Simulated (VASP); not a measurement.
# GaNi (P4/mmm) in VASP: notebook

GaNi is run at these levels: PBEsol; tasks: single point.

Program: VASP 6.6.1. These are calculated values, not measurements. Logs are shortened: lines on timing, memory, paths and dates and some standing lists are left out, and cuts for length are marked.

## Step 1: The cell of the first run

Symmetry: P4/mmm, No. 123, tetragonal system. Conventional cell: a = 2.742 Å, b = 2.742 Å, c = 3.030 Å, α = 90.00°, β = 90.00°, γ = 90.00°. Within 3.2 Å of Ga (site symmetry 4/mmm) lie 8 Ni at 2.46 Å and 6 Ga at 2.74 to 3.03 Å. Ni (site symmetry 4/mmm) has 8 Ga at 2.46 Å and 6 Ni at 2.74 to 3.03 Å within 3.2 Å.

## Step 2: Single point, PBEsol (strain -0.050 along x and y, +0.050 along z)

Input file INCAR:

```
SYSTEM = GaNi
  ALGO = Fast
  EDIFF = 1E-7
  ENCUT = 520
  GGA = PS
  ISIF = 2
  ISMEAR = 0
  LASPH = .TRUE.
  LCHARG = .FALSE.
  LREAL = .FALSE.
  LWAVE = .FALSE.
  NBANDS = 18
  NELM = 80
  PREC = Accurate
  SIGMA = 0.15
```

Input file KPOINTS:

```
k-points
0
G
  16 16 16
  0 0 0
```

Input file POSCAR:

```
GaNi
1.0
    2.7417000000      0.0000000000      0.0000000000
    0.0000000000      2.7417000000      0.0000000000
    0.0000000000      0.0000000000      3.0303000000
Ga Ni
1 1
Direct
    0.0000000000      0.0000000000      0.0000000000
    0.5000000000      0.5000000000      0.5000000000
```

Potentials or basis: VASP PAW PBE potentials, release 64 (Ga_d, Ni).

The run is started by

```sh
$ cat potpaw_PBE.64/Ga_d/POTCAR potpaw_PBE.64/Ni/POTCAR > POTCAR
$ mpirun -np 1 vasp_std > vasp.out
```

OUTCAR:

```text
SYSTEM = GaNi
   EDIFF = 1E-7
   ENCUT = 520
   GGA = PS
   ISIF = 2
   ISMEAR = 0
   LASPH = .TRUE.
   LREAL = .FALSE.
   NELM = 80
   PREC = Accurate

 ion  position               nearest neighbor table
   1  0.000  0.000  0.000-   2 2.46   2 2.46   2 2.46   2 2.46   2 2.46   2 2.46   2 2.46   2 2.46

   2  0.500  0.500  0.500-   1 2.46   1 2.46   1 2.46   1 2.46   1 2.46   1 2.46   1 2.46   1 2.46

  LATTYP: Found a simple tetragonal cell.
 ALAT       =     2.7417000000
 C/A-ratio  =     1.1052631579

  Lattice vectors:

 A1 = (   2.7417000000,   0.0000000000,   0.0000000000)
 A2 = (   0.0000000000,   2.7417000000,   0.0000000000)
 A3 = (   0.0000000000,   0.0000000000,   3.0303000000)

Analysis of symmetry for initial positions (statically):
=====================================================================
 Subroutine PRICEL returns:
 Original cell was already a primitive cell.

 Routine SETGRP: Setting up the symmetry group for a
 simple tetragonal supercell.

 Subroutine GETGRP returns: Found 16 space group operations
 (whereof 16 operations were pure point group operations)
 out of a pool of 16 trial point group operations.

The static configuration has the point symmetry D_4h.

Analysis of symmetry for dynamics (positions and initial velocities):
=====================================================================
 Subroutine PRICEL returns:
 Original cell was already a primitive cell.

 Routine SETGRP: Setting up the symmetry group for a
 simple tetragonal supercell.

 Subroutine GETGRP returns: Found 16 space group operations
 (whereof 16 operations were pure point group operations)
 out of a pool of 16 trial point group operations.

The dynamic configuration has the point symmetry D_4h.

 Subroutine INISYM returns: Found 16 space group operations
 (whereof 16 operations are pure point group operations),
 and found     1 'primitive' translations

----------------------------------------------------------------------------------------

                                     Primitive cell

  volume of cell :      22.7785

  direct lattice vectors                    reciprocal lattice vectors
     2.741700000  0.000000000  0.000000000     0.364737207  0.000000000  0.000000000
     0.000000000  2.741700000  0.000000000     0.000000000  0.364737207  0.000000000
     0.000000000  0.000000000  3.030300000     0.000000000  0.000000000  0.330000330

  length of vectors
     2.741700000  2.741700000  3.030300000     0.364737207  0.364737207  0.330000330

  position of ions in fractional coordinates (direct lattice)
     0.000000000  0.000000000  0.000000000
     0.500000000  0.500000000  0.500000000

  ion indices of the primitive-cell ions
   primitive index   ion index
                 1           1
                 2           2

----------------------------------------------------------------------------------------

 KPOINTS: k-points

Automatic generation of k-mesh.
 Grid dimensions read from file:
 generate k-points for:   16   16   16

 Generating k-lattice:

  Cartesian coordinates                     Fractional coordinates (reciprocal lattice)
     0.022796075  0.000000000  0.000000000     0.062500000  0.000000000  0.000000000
     0.000000000  0.022796075  0.000000000     0.000000000  0.062500000  0.000000000
     0.000000000  0.000000000  0.020625021     0.000000000  0.000000000  0.062500000

  Length of vectors
     0.022796075  0.022796075  0.020625021

  Shift w.r.t. Gamma in fractional coordinates (k-lattice)
     0.000000000  0.000000000  0.000000000

 Subroutine IBZKPT returns following result:
 ===========================================

 Found    405 irreducible k-points:

 Following reciprocal coordinates:
            Coordinates               Weight
  0.000000  0.000000  0.000000      1.000000
  0.062500  0.000000  0.000000      4.000000
  0.125000  0.000000  0.000000      4.000000
  0.187500  0.000000  0.000000      4.000000
  0.250000  0.000000  0.000000      4.000000
  0.312500  0.000000  0.000000      4.000000
[... 16 lines left out ...]
  0.437500  0.125000  0.000000      8.000000
  0.500000  0.125000  0.000000      4.000000
 [... further k-points ...]
   k-points           NKPTS =    405   k-points in BZ     NKDIM =    405   number of bands    NBANDS=     18
   number of dos      NEDOS =    301   number of ions     NIONS =      2
   total plane-waves  NPLWV =   9600
   dimension x,y,z NGX =    20 NGY =   20 NGZ =   24
   dimension x,y,z NGXF=    40 NGYF=   40 NGZF=   48
   ions per type =               1   1
   NGX,Y,Z   is equivalent  to a cutoff of  12.13, 12.13, 13.17 a.u.
   NGXF,Y,Z  is equivalent  to a cutoff of  24.25, 24.25, 26.33 a.u.
 SYSTEM =  GaNi
   PREC   = accura    normal or accurate (medium, high low for compatibility)
   ISTART =      0    job   : 0-new  1-cont  2-samecut
   ICHARG =      2    charge: 1-file 2-atom 10-const
   ISPIN  =      1    spin polarized calculation?
   LNONCOLLINEAR =      F non collinear calculations
   LSORBIT =      F    spin-orbit coupling
   LASPH  =      T    aspherical Exc in radial PAW
   ENCUT  =  520.0 eV  38.22 Ry    6.18 a.u.   5.10  5.10  5.63*2*pi/ulx,y,z
   NELM   =     80;   NELMIN=  2; NELMDL= -5     # of ELM steps
   EDIFF  = 0.1E-06   stopping-criterion for ELM
   LREAL  =      F    real-space projection
   EDIFFG = 0.1E-05   stopping-criterion for IOM
   NSW    =      0    number of steps for IOM
   IBRION =     -1    ionic relax: 0-MD 1-quasi-New 2-CG
   NFREE  =      0    steps in history (QN), initial steepest desc. (CG)
   ISIF   =      2    stress and relaxation
   ISYM   =      2    0-nonsym 1-usesym 2-fastsym
   POTIM  = 0.5000    time-step for ionic-motion
   TEBEG  =    0.0;   TEEND  =   0.0 temperature during run
   PSTRESS=    0.0 pullay stress
   NELECT =      23.0000    total number of electrons
   NUPDOWN=      -1.0000    fix difference up-down
   EMIN   =  10.00;   EMAX   =-10.00  energy-range for DOS
   EFERMI =   0.00;   METHOD = LEGACY
   ISMEAR =     0;   SIGMA  =   0.15  broadening in eV -4-tet -1-fermi 0-gaus
   EFERMI_NEDOS =   21; number of points for ismear=-14 and -15
   IALGO  =     68    algorithm
   IMIX   =      4    mixing-type and parameters
     AMIX     =   0.40;   BMIX     =  1.00
     AMIX_MAG =   1.60;   BMIX_MAG =  1.00
  volume/ion in A,a.u.               =      11.39        76.86
  Fermi-wavevector in a.u.,A,eV,Ry     =   1.642387  3.103662 36.700851  2.697436
  Thomas-Fermi vector in A             =   2.732698
   LORBIT       =      0    0 simple, 1 ext, 2 COOP (PROOUT), +10 PAW based schemes
   GGA     = PS    functional components
   LHFCALC =     F    Hartree Fock is set to
   AEXX    =    0.0000 exact exchange contribution
   IVDW    =     0    specifies the selected vdW correction
   LEPSILON=     F    determine dielectric tensor
   LRPA    =     F    only Hartree local field effects (RPA)
 non-spin polarized calculation
 RMM-DIIS sequential band-by-band and
 Gauss-broadening in eV      SIGMA  =   0.15
  energy-cutoff  :      520.00
  volume of cell :       22.78
 maximum number of plane-waves:       632
   NGX = 11   NGY = 11   NGZ = 11

 number of electron      23.0000039 magnetization

 Free energy of the ion-electron system (eV)
  ---------------------------------------------------
  ext. energy  EPLUGINS =         0.00000000
  ---------------------------------------------------
  free energy    TOTEN  =       -10.29586508 eV

  energy without entropy =      -10.28630064  energy(sigma->0) =      -10.29108286

 E-fermi :  10.0576     XC(G=0): -13.5601

 val. band max:       10.0505168512   @ k =   0.4375   0.2500   0.2500
 cond. band min:      10.0658007929   @ k =   0.3750   0.3750   0.1250
 fundamental gap:      0.0152839417
 Fermi energy:        10.0576076608

 k-point     1 :       0.0000    0.0000    0.0000
  band No.  band energies     occupation
      1      -5.3643      2.00000
      2      -5.2675      2.00000
      3      -4.9152      2.00000
      4      -4.9152      2.00000
      5      -4.8655      2.00000
      6      -2.6626      2.00000
[... 10 lines left out ...]
     17      23.6515      0.00000
     18      32.1227      0.00000

 k-point     2 :       0.0625    0.0000    0.0000
  band No.  band energies     occupation
      1      -5.3538      2.00000
      2      -5.2602      2.00000
      3      -4.9217      2.00000
      4      -4.9140      2.00000
      5      -4.8711      2.00000
      6      -2.5820      2.00000
[... 10 lines left out ...]
     17      24.2068      0.00000
     18      31.7320      0.00000

 k-point     3 :       0.1250    0.0000    0.0000
  band No.  band energies     occupation
      1      -5.3284      2.00000
      2      -5.2360      2.00000
      3      -4.9401      2.00000
      4      -4.9104      2.00000
      5      -4.8871      2.00000
      6      -2.3392      2.00000
[... 10 lines left out ...]
     17      25.9554      0.00000
     18      30.2187      0.00000

 k-point     4 :       0.1875    0.0000    0.0000
  band No.  band energies     occupation
      1      -5.3012      2.00000
      2      -5.1912      2.00000
      3      -4.9675      2.00000
      4      -4.9109      2.00000
      5      -4.9050      2.00000
      6      -1.9327      2.00000
[... 375 lines left out ...]
      4      -5.0028      2.00000
      5      -4.9177      2.00000
      6       0.5443      2.00000
[... 10 lines left out ...]
     17      23.3145      0.00000
     18      24.9938      0.00000

 k-point    23 :       0.4375    0.1250    0.0000
  band No.  band energies     occupation
      1      -5.1821      2.00000
      2      -5.0775      2.00000
      3      -5.0573      2.00000
      4      -4.9674      2.00000
      5      -4.9150      2.00000
      6       1.5279      2.00000
[... 10 lines left out ...]
     17      21.8327      0.00000
     18      24.1035      0.00000

 k-point    24 :       0.5000    0.1250    0.0000
  band No.  band energies     occupation
      1      -5.1791      2.00000
      2      -5.0840      2.00000
      3      -5.0638      2.00000
      4      -4.9550      2.00000
      5      -4.9140      2.00000
      6       2.3306      2.00000
[... 10 lines left out ...]
     17      21.2615      0.00000
     18      23.7390      0.00000

 [... further k-points ...]

------------------------ aborting loop because EDIFF is reached ----------------------------------------

  FORCE on cell =-STRESS in cart. coord.  units (eV):
  Direction    XX          YY          ZZ          XY          YZ          ZX
  --------------------------------------------------------------------------------------
  -------------------------------------------------------------------------------------
  Total        1.3244805      1.3244805      0.9249597      0.0000000      0.0000000      0.0000000
  in kB       93.1602509     93.1602509     65.0590766      0.0000000      0.0000000      0.0000000
  external PRESSURE =      83.7931928 kB  Pullay stress =       0.0000000 kB

 VOLUME and BASIS-vectors are now :
 -----------------------------------------------------------------------------
  energy-cutoff  :      520.00
  volume of cell :       22.78
      direct lattice vectors                 reciprocal lattice vectors
     2.741700000  0.000000000  0.000000000     0.364737207  0.000000000  0.000000000
     0.000000000  2.741700000  0.000000000     0.000000000  0.364737207  0.000000000
     0.000000000  0.000000000  3.030300000     0.000000000  0.000000000  0.330000330

 POSITION                                       TOTAL-FORCE (eV/Angst)
 -----------------------------------------------------------------------------------
      0.00000      0.00000      0.00000         0.000000      0.000000      0.000000
      1.37085      1.37085      1.51515         0.000000      0.000000      0.000000
 -----------------------------------------------------------------------------------
    total drift:                               -0.000000      0.000000      0.000000

  FREE ENERGIE OF THE ION-ELECTRON SYSTEM (eV)
  ---------------------------------------------------
  free  energy   TOTEN  =       -10.2958650767 eV

  energy  without entropy=      -10.2863006407  energy(sigma->0) =      -10.29108286
```

It took 1.8 min on 1 thread of Intel Xeon Platinum 8375C at 2.90GHz (Ice Lake), shared host; peak memory 0.27 GiB.

What came out:

* Free energy: -10.2959 eV
* Pressure: 8.4 GPa

Caveat: the cell differs from its parent crystal (strain -0.050 along x and y, +0.050 along z); the PAW data sets were made with another functional, which shifts forces and pressure a little.

## Step 3: Single point, PBEsol (strain +0.050 along x and y, -0.050 along z)

Input file INCAR:

```
SYSTEM = GaNi
ALGO = Fast
EDIFF = 1E-7
ENCUT = 520
GGA = PS
ISIF = 2
ISMEAR = 0
LASPH = .TRUE.
LCHARG = .TRUE.
LELF = .TRUE.
LREAL = .FALSE.
LVHAR = .TRUE.
LWAVE = .FALSE.
NBANDS = 18
NELM = 100
PREC = Accurate
SIGMA = 0.15
```

KPOINTS is that of step 2.

Input file POSCAR:

```
GaNi
1.0
    3.0303000000      0.0000000000      0.0000000000
    0.0000000000      3.0303000000      0.0000000000
    0.0000000000      0.0000000000      2.7417000000
Ga Ni
1 1
Direct
    0.0000000000      0.0000000000      0.0000000000
    0.5000000000      0.5000000000      0.5000000000
```

Potentials or basis: VASP PAW PBE potentials, release 64 (Ga_d, Ni).

The run is started by

```sh
$ cat potpaw_PBE.64/Ga_d/POTCAR potpaw_PBE.64/Ni/POTCAR > POTCAR
$ mpirun -np 1 vasp_std > vasp.out
```

OUTCAR:

```text
SYSTEM = GaNi
   EDIFF = 1E-7
   ENCUT = 520
   GGA = PS
   ISIF = 2
   ISMEAR = 0
   LASPH = .TRUE.
   LREAL = .FALSE.
   NELM = 100
   PREC = Accurate

 ion  position               nearest neighbor table
   1  0.000  0.000  0.000-   2 2.54   2 2.54   2 2.54   2 2.54   2 2.54   2 2.54   2 2.54   2 2.54

   2  0.500  0.500  0.500-   1 2.54   1 2.54   1 2.54   1 2.54   1 2.54   1 2.54   1 2.54   1 2.54

  LATTYP: Found a simple tetragonal cell.
 ALAT       =     3.0303000000
 C/A-ratio  =     0.9047619048

  Lattice vectors:

[... 694 lines left out ...]

  FORCE on cell =-STRESS in cart. coord.  units (eV):
  Direction    XX          YY          ZZ          XY          YZ          ZX
  --------------------------------------------------------------------------------------
  -------------------------------------------------------------------------------------
  Total       -1.5834054     -1.5834054     -0.8757038      0.0000000      0.0000000     -0.0000000
  in kB     -100.7654230   -100.7654230    -55.7284075      0.0000000      0.0000000     -0.0000000
  external PRESSURE =     -85.7530845 kB  Pullay stress =       0.0000000 kB

 VOLUME and BASIS-vectors are now :
 -----------------------------------------------------------------------------
  energy-cutoff  :      520.00
  volume of cell :       25.18
      direct lattice vectors                 reciprocal lattice vectors
     3.030300000  0.000000000  0.000000000     0.330000330  0.000000000  0.000000000
     0.000000000  3.030300000  0.000000000     0.000000000  0.330000330  0.000000000
     0.000000000  0.000000000  2.741700000     0.000000000  0.000000000  0.364737207

 POSITION                                       TOTAL-FORCE (eV/Angst)
 -----------------------------------------------------------------------------------
      0.00000      0.00000      0.00000         0.000000      0.000000      0.000000
      1.51515      1.51515      1.37085         0.000000      0.000000      0.000000
 -----------------------------------------------------------------------------------
    total drift:                                0.000000      0.000000     -0.000000

  FREE ENERGIE OF THE ION-ELECTRON SYSTEM (eV)
  ---------------------------------------------------
  free  energy   TOTEN  =       -10.2721536870 eV

  energy  without entropy=      -10.2612560142  energy(sigma->0) =      -10.26670485
```

OSZICAR:

```text
N       E                     dE             d eps       ncg     rms          rms(c)
DAV:   1     0.977161163257E+02    0.97716E+02   -0.11386E+04 16368   0.228E+03
DAV:   2    -0.554381591696E+01   -0.10326E+03   -0.99503E+02 14702   0.316E+02
DAV:   3    -0.113133969517E+02   -0.57696E+01   -0.57038E+01 15962   0.763E+01
DAV:   4    -0.113858463533E+02   -0.72449E-01   -0.72409E-01 17258   0.858E+00
DAV:   5    -0.113876595468E+02   -0.18132E-02   -0.18131E-02 17336   0.124E+00    0.101E+01
RMM:   6    -0.126809442117E+02   -0.12933E+01   -0.11389E+01 18431   0.341E+01    0.140E+01
RMM:   7    -0.102920375781E+02    0.23889E+01   -0.32243E+00 18403   0.187E+01    0.121E+00
RMM:   8    -0.102756240006E+02    0.16414E-01   -0.20730E-01 19200   0.468E+00    0.621E-01
RMM:   9    -0.102715575572E+02    0.40664E-02   -0.35879E-02 21120   0.160E+00    0.211E-01
RMM:  10    -0.102720225837E+02   -0.46503E-03   -0.62311E-03 21225   0.684E-01    0.136E-01
RMM:  11    -0.102721809868E+02   -0.15840E-03   -0.18214E-03 21643   0.335E-01    0.785E-02
RMM:  12    -0.102721420203E+02    0.38967E-04   -0.37515E-04 22089   0.180E-01    0.171E-02
RMM:  13    -0.102721506227E+02   -0.86024E-05   -0.11007E-04 24249   0.687E-02    0.544E-03
RMM:  14    -0.102721524246E+02   -0.18019E-05   -0.18611E-05 24201   0.305E-02    0.644E-03
RMM:  15    -0.102721540902E+02   -0.16655E-05   -0.87375E-06 21456   0.191E-02    0.138E-02
RMM:  16    -0.102721535712E+02    0.51895E-06   -0.54034E-06 19588   0.282E-02    0.260E-03
RMM:  17    -0.102721536528E+02   -0.81573E-07   -0.10375E-06 17142   0.691E-03    0.213E-03
RMM:  18    -0.102721536870E+02   -0.34226E-07   -0.24611E-07 13857   0.408E-03
   1 F= -.10272154E+02 E0= -.10266705E+02  d E =-.108977E-01
```

Run time: 65 s. Hardware: 1 thread of Intel Xeon 6975P-C (Granite Rapids), shared host; peak memory 0.29 GiB.

Results:

| Quantity | Value |
| --- | --- |
| Free energy | -10.2722 eV |
| Pressure | -8.6 GPa |

Levels at points of the mesh, in eV from the Fermi level:
| k point | band 8 | band 9 | band 10 | band 11 | band 12 | band 13 | band 14 | band 15 | band 16 | band 17 |
| --- | --- | --- | --- | --- | --- | --- | --- | --- | --- | --- |
| (0.00, 0.00, 0.00) | -2.73 | -1.49 | -1.25 | -1.25 | 3.67 | 3.67 | 7.23 | 9.15 | 9.57 | 12.96 |
| (0.50, 0.00, 0.00) | -2.65 | -2.34 | -1.76 | -1.25 | -0.84 | 8.57 | 10.36 | 10.44 | 11.52 | 13.48 |
| (0.50, 0.50, 0.00) | -3.53 | -2.98 | -1.51 | -1.51 | -1.05 | 0.92 | 1.51 | 12.72 | 16.47 | 16.47 |
| (0.00, 0.00, 0.50) | -2.42 | -2.31 | -2.31 | -1.46 | -0.17 | 9.56 | 9.56 | 11.14 | 11.14 | 11.19 |
| (0.50, 0.00, 0.50) | -2.62 | -2.58 | -1.90 | -1.77 | -0.88 | 1.43 | 2.61 | 10.28 | 13.63 | 13.94 |
| (0.50, 0.50, 0.50) | -3.99 | -0.99 | -0.79 | 0.32 | 3.21 | 3.39 | 3.52 | 3.52 | 4.26 | 4.26 |

Caveat: the cell differs from its parent crystal (strain +0.050 along x and y, -0.050 along z); the PAW data sets were made with another functional, which shifts forces and pressure a little. Spin polarisation is off, so any magnetic state and its effect on volume and gap are missing.
